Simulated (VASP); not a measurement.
# H12SO3F4 (Pm) in VASP: single point with PBE

Aim: the single point of H12SO3F4 with PBE.

Everything below comes from runs of VASP 6.6.1. Logs are shortened: lines on timing, memory, paths and dates and some standing lists are left out, and cuts for length are marked.

## 1. Starting point

The structure is monoclinic, space group Pm (No. 6). Conventional cell: a = 6.195 Å, b = 4.172 Å, c = 6.210 Å, α = 90.00°, β = 90.00°, γ = 90.00°. Around H (site symmetry 1) lie 1 S at 1.43 Å and 1 F at 1.44 Å. Around H (site symmetry 1) lie 1 O at 1.04 Å. Around H (site symmetry 1) lie 1 O at 1.04 Å. H (site symmetry 1) has 1 O at 1.04 Å as nearest neighbours. H (site symmetry m) is surrounded by 1 S at 1.42 Å and 1 F at 1.47 Å. H (site symmetry m) is surrounded by 1 O at 1.04 Å. H (site symmetry m) is surrounded by 1 O at 1.04 Å. H (site symmetry m) has 1 O at 1.03 Å as nearest neighbours.

The cell comes from a database or a generator and needn't be the stable form of this composition.

## 2. Single point, PBE

The input, INCAR:

```
SYSTEM = H12SO3F4
PREC = Accurate ; ENCUT = 520
EDIFF = 1E-6 ; ISMEAR = -1
SIGMA = 0.02 ; LREAL = Auto
LASPH = .TRUE. ; NELM = 100
ALGO = Normal ; ISIF = 2
LWAVE = .FALSE. ; LCHARG = .FALSE.
GGA = PE ; NBANDS = 48
```

The input, KPOINTS:

```
regular mesh
0
G
  4 5 4
  0 0 0
```

The input, POSCAR:

```
H12SO3F4
1.0
    6.2100000000      0.0000000000      0.0000000000
    0.0000000000      4.1720000000      0.0000000000
    0.0000000000      0.0000000000      6.1950000000
H S O F
12 1 3 4
Direct
    0.3986643073      0.4959116623      0.2841991206
    0.0579167192      0.5447217787      0.7632731739
    0.9117662913      0.0467187562      0.2365537968
    0.6302305676      0.9542154214      0.7256573627
    0.6302305676      0.5457845786      0.7256573627
    0.9117662913      0.4532812438      0.2365537968
    0.0579167192      0.9552782213      0.7632731739
    0.3986643073      0.0040883377      0.2841991206
    0.2629125763      0.2500000000      0.0140863034
    0.1820366954      0.7500000000      0.5664623341
    0.8248979240      0.2500000000      0.4522304174
    0.7191531029      0.7500000000      0.9435858266
    0.4570992135      0.2500000000      0.1354814491
    0.0496496864      0.7500000000      0.6693564689
    0.9383518631      0.2500000000      0.3291184080
    0.6090736414      0.7500000000      0.8187090789
    0.3615381796      0.7500000000      0.4363749521
    0.0700685768      0.2500000000      0.8752629816
    0.8672301293      0.7500000000      0.1271404591
    0.6608326406      0.2500000000      0.6128244130
```

Potentials or basis: VASP PAW PBE potentials, release 64 (H, S, O, F).

Launch:

```bash
> cat potpaw_PBE.64/H/POTCAR potpaw_PBE.64/S/POTCAR potpaw_PBE.64/O/POTCAR potpaw_PBE.64/F/POTCAR > POTCAR
> mpirun -np 1 vasp_std > vasp.out
```

OUTCAR:

```text
SYSTEM = H12SO3F4
   PREC = Accurate
   ENCUT = 520
   EDIFF = 1E-6
   ISMEAR = -1
   LREAL = Auto
   LASPH = .TRUE.
   NELM = 100
   ISIF = 2
   GGA = PE

 ion  position               nearest neighbor table
   1  0.399  0.496  0.284-  13 1.43
   2  0.058  0.545  0.763-  14 1.04
   3  0.912  0.047  0.237-  15 1.04
   4  0.630  0.954  0.726-  16 1.04
   5  0.630  0.546  0.726-  16 1.04
   6  0.912  0.453  0.237-  15 1.04
   7  0.058  0.955  0.763-  14 1.04
   8  0.399  0.004  0.284-  13 1.43
   9  0.263  0.250  0.014-  13 1.42
  10  0.182  0.750  0.566-  14 1.04  17 1.38
  11  0.825  0.250  0.452-  15 1.04
  12  0.719  0.750  0.944-  16 1.03
  13  0.457  0.250  0.135-   9 1.42   8 1.43   1 1.43
  14  0.050  0.750  0.669-   2 1.04   7 1.04  10 1.04
  15  0.938  0.250  0.329-   3 1.04   6 1.04  11 1.04
  16  0.609  0.750  0.819-  12 1.03   5 1.04   4 1.04
  17  0.362  0.750  0.436-  10 1.38
  18  0.070  0.250  0.875-
  19  0.867  0.750  0.127-
  20  0.661  0.250  0.613-

  LATTYP: Found a simple orthorhombic cell.
 ALAT       =     4.1720000000
 B/A-ratio  =     1.4848993289
 C/A-ratio  =     1.4884947267

  Lattice vectors:

 A1 = (   0.0000000000,   4.1720000000,   0.0000000000)
 A2 = (   0.0000000000,   0.0000000000,   6.1950000000)
 A3 = (   6.2100000000,   0.0000000000,   0.0000000000)

Analysis of symmetry for initial positions (statically):
=====================================================================
 Subroutine PRICEL returns:
 Original cell was already a primitive cell.

 Routine SETGRP: Setting up the symmetry group for a
 simple orthorhombic supercell.

 Subroutine GETGRP returns: Found  2 space group operations
 (whereof  1 operations were pure point group operations)
 out of a pool of  8 trial point group operations.

The static configuration has the point symmetry C_1 .
 The point group associated with its full space group is C_1h.

Analysis of symmetry for dynamics (positions and initial velocities):
=====================================================================
 Subroutine PRICEL returns:
 Original cell was already a primitive cell.

 Routine SETGRP: Setting up the symmetry group for a
 simple orthorhombic supercell.

 Subroutine GETGRP returns: Found  2 space group operations
 (whereof  1 operations were pure point group operations)
 out of a pool of  8 trial point group operations.

The dynamic configuration has the point symmetry C_1 .
 The point group associated with its full space group is C_1h.

 Subroutine INISYM returns: Found  2 space group operations
 (whereof  1 operations are pure point group operations),
 and found     1 'primitive' translations

----------------------------------------------------------------------------------------

                                     Primitive cell

  volume of cell :     160.5008

  direct lattice vectors                    reciprocal lattice vectors
     6.210000000  0.000000000  0.000000000     0.161030596  0.000000000  0.000000000
     0.000000000  4.172000000  0.000000000     0.000000000  0.239693193  0.000000000
     0.000000000  0.000000000  6.195000000     0.000000000  0.000000000  0.161420500

  length of vectors
     6.210000000  4.172000000  6.195000000     0.161030596  0.239693193  0.161420500

  position of ions in fractional coordinates (direct lattice)
     0.398664307  0.495911662  0.284199121
     0.057916719  0.544721779  0.763273174
     0.911766291  0.046718756  0.236553797
     0.630230568  0.954215421  0.725657363
     0.630230568  0.545784579  0.725657363
     0.911766291  0.453281244  0.236553797
[... 12 lines left out ...]
     0.867230129  0.750000000  0.127140459
     0.660832641  0.250000000  0.612824413

  ion indices of the primitive-cell ions
   primitive index   ion index
                 1           1
                 2           2
                 3           3
                 4           4
                 5           5
                 6           6
[... 12 lines left out ...]
                19          19
                20          20

----------------------------------------------------------------------------------------

 KPOINTS: regular mesh

Automatic generation of k-mesh.
 Grid dimensions read from file:
 generate k-points for:    4    5    4

 Generating k-lattice:

  Cartesian coordinates                     Fractional coordinates (reciprocal lattice)
     0.040257649  0.000000000  0.000000000     0.250000000  0.000000000  0.000000000
     0.000000000  0.047938639  0.000000000     0.000000000  0.200000000  0.000000000
     0.000000000  0.000000000  0.040355125     0.000000000  0.000000000  0.250000000

  Length of vectors
     0.040257649  0.047938639  0.040355125

  Shift w.r.t. Gamma in fractional coordinates (k-lattice)
     0.000000000  0.000000000  0.000000000

 Subroutine IBZKPT returns following result:
 ===========================================

 Found     30 irreducible k-points:

 Following reciprocal coordinates:
            Coordinates               Weight
  0.000000  0.000000  0.000000      1.000000
  0.250000  0.000000  0.000000      2.000000
  0.500000  0.000000  0.000000      1.000000
  0.000000  0.200000  0.000000      2.000000
  0.250000  0.200000  0.000000      4.000000
  0.500000  0.200000  0.000000      2.000000
[... 16 lines left out ...]
  0.250000  0.000000  0.500000      2.000000
  0.500000  0.000000  0.500000      1.000000
 [... further k-points ...]
   k-points           NKPTS =     30   k-points in BZ     NKDIM =     30   number of bands    NBANDS=     48
   number of dos      NEDOS =    301   number of ions     NIONS =     20
   total plane-waves  NPLWV =  73728
   dimension x,y,z NGX =    48 NGY =   32 NGZ =   48
   dimension x,y,z NGXF=    96 NGYF=   64 NGZF=   96
   ions per type =              12   1   3   4
   NGX,Y,Z   is equivalent  to a cutoff of  12.85, 12.75, 12.88 a.u.
   NGXF,Y,Z  is equivalent  to a cutoff of  25.70, 25.50, 25.76 a.u.
 SYSTEM =  H12SO3F4
   PREC   = accura    normal or accurate (medium, high low for compatibility)
   ISTART =      0    job   : 0-new  1-cont  2-samecut
   ICHARG =      2    charge: 1-file 2-atom 10-const
   ISPIN  =      1    spin polarized calculation?
   LNONCOLLINEAR =      F non collinear calculations
   LSORBIT =      F    spin-orbit coupling
   LASPH  =      T    aspherical Exc in radial PAW
   ENCUT  =  520.0 eV  38.22 Ry    6.18 a.u.  11.55  7.76 11.52*2*pi/ulx,y,z
   NELM   =    100;   NELMIN=  2; NELMDL= -5     # of ELM steps
   EDIFF  = 0.1E-05   stopping-criterion for ELM
   LREAL  =      T    real-space projection
   EDIFFG = 0.1E-04   stopping-criterion for IOM
   NSW    =      0    number of steps for IOM
   IBRION =     -1    ionic relax: 0-MD 1-quasi-New 2-CG
   NFREE  =      0    steps in history (QN), initial steepest desc. (CG)
   ISIF   =      2    stress and relaxation
   ISYM   =      2    0-nonsym 1-usesym 2-fastsym
   POTIM  = 0.5000    time-step for ionic-motion
   TEBEG  =    0.0;   TEEND  =   0.0 temperature during run
   PSTRESS=    0.0 pullay stress
   NELECT =      64.0000    total number of electrons
   NUPDOWN=      -1.0000    fix difference up-down
   EMIN   =  10.00;   EMAX   =-10.00  energy-range for DOS
   EFERMI =   0.00;   METHOD = LEGACY
   ISMEAR =    -1;   SIGMA  =   0.02  broadening in eV -4-tet -1-fermi 0-gaus
   EFERMI_NEDOS =   21; number of points for ismear=-14 and -15
   IALGO  =     38    algorithm
   IMIX   =      4    mixing-type and parameters
     AMIX     =   0.40;   BMIX     =  1.00
     AMIX_MAG =   1.60;   BMIX_MAG =  1.00
  volume/ion in A,a.u.               =       8.03        54.16
  Fermi-wavevector in a.u.,A,eV,Ry     =   1.204969  2.277061 19.754972  1.451949
  Thomas-Fermi vector in A             =   2.340679
   LORBIT       =      0    0 simple, 1 ext, 2 COOP (PROOUT), +10 PAW based schemes
   GGA     = PE    functional components
[... 5 lines left out ...]
 non-spin polarized calculation
  energy-cutoff  :      520.00
  volume of cell :      160.50
 maximum number of plane-waves:      4360
 NGX is ok and might be reduce to    48
   NGX = 23   NGY = 15   NGZ = 23

 number of electron      64.0000001 magnetization

 Free energy of the ion-electron system (eV)
  ---------------------------------------------------
  ext. energy  EPLUGINS =         0.00000000
  ---------------------------------------------------
  free energy    TOTEN  =       -89.36112471 eV

  energy without entropy =      -89.36112471  energy(sigma->0) =      -89.36112471

 E-fermi :  -1.7728     XC(G=0):  -8.4122

 val. band max:       -2.2261158973   @ k =   0.0000   0.4000   0.5000
 cond. band min:       4.2582387657   @ k =   0.0000   0.0000   0.0000
 fundamental gap:      6.4843546630
 Fermi energy:        -1.7727664754

 k-point     1 :       0.0000    0.0000    0.0000
  band No.  band energies     occupation
      1     -23.3786      2.00000
      2     -23.0573      2.00000
      3     -22.9083      2.00000
      4     -22.7733      2.00000
      5     -21.4649      2.00000
      6     -20.9929      2.00000
[... 36 lines left out ...]
     43      10.4724      0.00000
     44      11.0033      0.00000

 k-point     2 :       0.2500    0.0000    0.0000
  band No.  band energies     occupation
      1     -23.3545      2.00000
      2     -23.1100      2.00000
      3     -22.8726      2.00000
      4     -22.7817      2.00000
      5     -21.4644      2.00000
      6     -20.9923      2.00000
[... 36 lines left out ...]
     43      10.6864      0.00000
     44      10.8711      0.00000

 k-point     3 :       0.5000    0.0000    0.0000
  band No.  band energies     occupation
      1     -23.3206      2.00000
      2     -23.1637      2.00000
      3     -22.8393      2.00000
      4     -22.7964      2.00000
      5     -21.4640      2.00000
      6     -20.9917      2.00000
[... 976 lines left out ...]
     43      10.7067      0.00000
     44      11.4310      0.00000

 k-point    24 :       0.5000    0.0000    0.5000
  band No.  band energies     occupation
      1     -23.1888      2.00000
      2     -23.1495      2.00000
      3     -23.0223      2.00000
      4     -22.8284      2.00000
      5     -21.1801      2.00000
      6     -21.1277      2.00000
[... 36 lines left out ...]
     43      10.8999      0.00000
     44      11.2952      0.00000

 [... further k-points ...]

 [bands above 44 left out]

------------------------ aborting loop because EDIFF is reached ----------------------------------------

  FORCE on cell =-STRESS in cart. coord.  units (eV):
  Direction    XX          YY          ZZ          XY          YZ          ZX
  --------------------------------------------------------------------------------------
  -------------------------------------------------------------------------------------
  Total        3.7828269      4.1147381      3.6194880      0.0000000      0.0000000     -0.7493012
  in kB       37.7615528     41.0748105     36.1310439      0.0000000      0.0000000     -7.4797971
  external PRESSURE =      38.3224691 kB  Pullay stress =       0.0000000 kB

 VOLUME and BASIS-vectors are now :
 -----------------------------------------------------------------------------
  energy-cutoff  :      520.00
  volume of cell :      160.50
      direct lattice vectors                 reciprocal lattice vectors
     6.210000000  0.000000000  0.000000000     0.161030596  0.000000000  0.000000000
     0.000000000  4.172000000  0.000000000     0.000000000  0.239693193  0.000000000
     0.000000000  0.000000000  6.195000000     0.000000000  0.000000000  0.161420500

 POSITION                                       TOTAL-FORCE (eV/Angst)
 -----------------------------------------------------------------------------------
      2.47571      2.06894      1.76061         0.011855     -0.030131     -0.022884
      0.35966      2.27258      4.72848        -0.026152     -0.046191      0.012738
      5.66207      0.19491      1.46545         0.024883     -0.055687     -0.018683
      3.91373      3.98099      4.49545        -0.024493      0.055339     -0.024801
      3.91373      2.27701      4.49545        -0.024493     -0.055339     -0.024801
      5.66207      1.89109      1.46545         0.024883      0.055687     -0.018683
[... 12 lines left out ...]
      5.38550      3.12900      0.78764         0.007039      0.000000      0.005728
      4.10377      1.04300      3.79645         0.010309      0.000000      0.012043
 -----------------------------------------------------------------------------------
    total drift:                               -0.011451      0.000000     -0.009748

  FREE ENERGIE OF THE ION-ELECTRON SYSTEM (eV)
  ---------------------------------------------------
  free  energy   TOTEN  =       -89.3611247109 eV

  energy  without entropy=      -89.3611247109  energy(sigma->0) =      -89.36112471
```

It took 4.1 min on 1 thread of Intel Xeon Platinum 8375C at 2.90GHz (Ice Lake), shared host; peak memory 0.32 GiB.

What came out:

```
Free energy            : -89.3611 eV
Pressure               : 3.8 GPa
Largest force          : 0.071 eV/Å
Band gap on the k mesh : 6.48 eV, indirect (least direct gap 6.52 eV)
```

Forces in eV/Å, atoms in the order of the input:
```
H    0.012 -0.030 -0.023
H   -0.026 -0.046  0.013
H    0.025 -0.056 -0.019
H   -0.024  0.055 -0.025
H   -0.024 -0.055 -0.025
H    0.025  0.056 -0.019
H   -0.026  0.046  0.013
H    0.012  0.030 -0.023
H    0.037  0.000  0.025
H    0.036  0.000 -0.061
H   -0.012  0.000  0.053
H    0.004  0.000  0.052
S   -0.053  0.000  0.021
O    0.013  0.000  0.039
O   -0.033  0.000 -0.021
O    0.029  0.000 -0.015
F   -0.011  0.000  0.003
F    0.001  0.000 -0.007
F    0.007  0.000  0.006
F    0.010  0.000  0.012
```

Caveat: an odd mesh through Γ misses points on the zone boundary, where band edges often lie. Expect the measured gap to be larger: semilocal functionals such as PBE lack the derivative discontinuity.
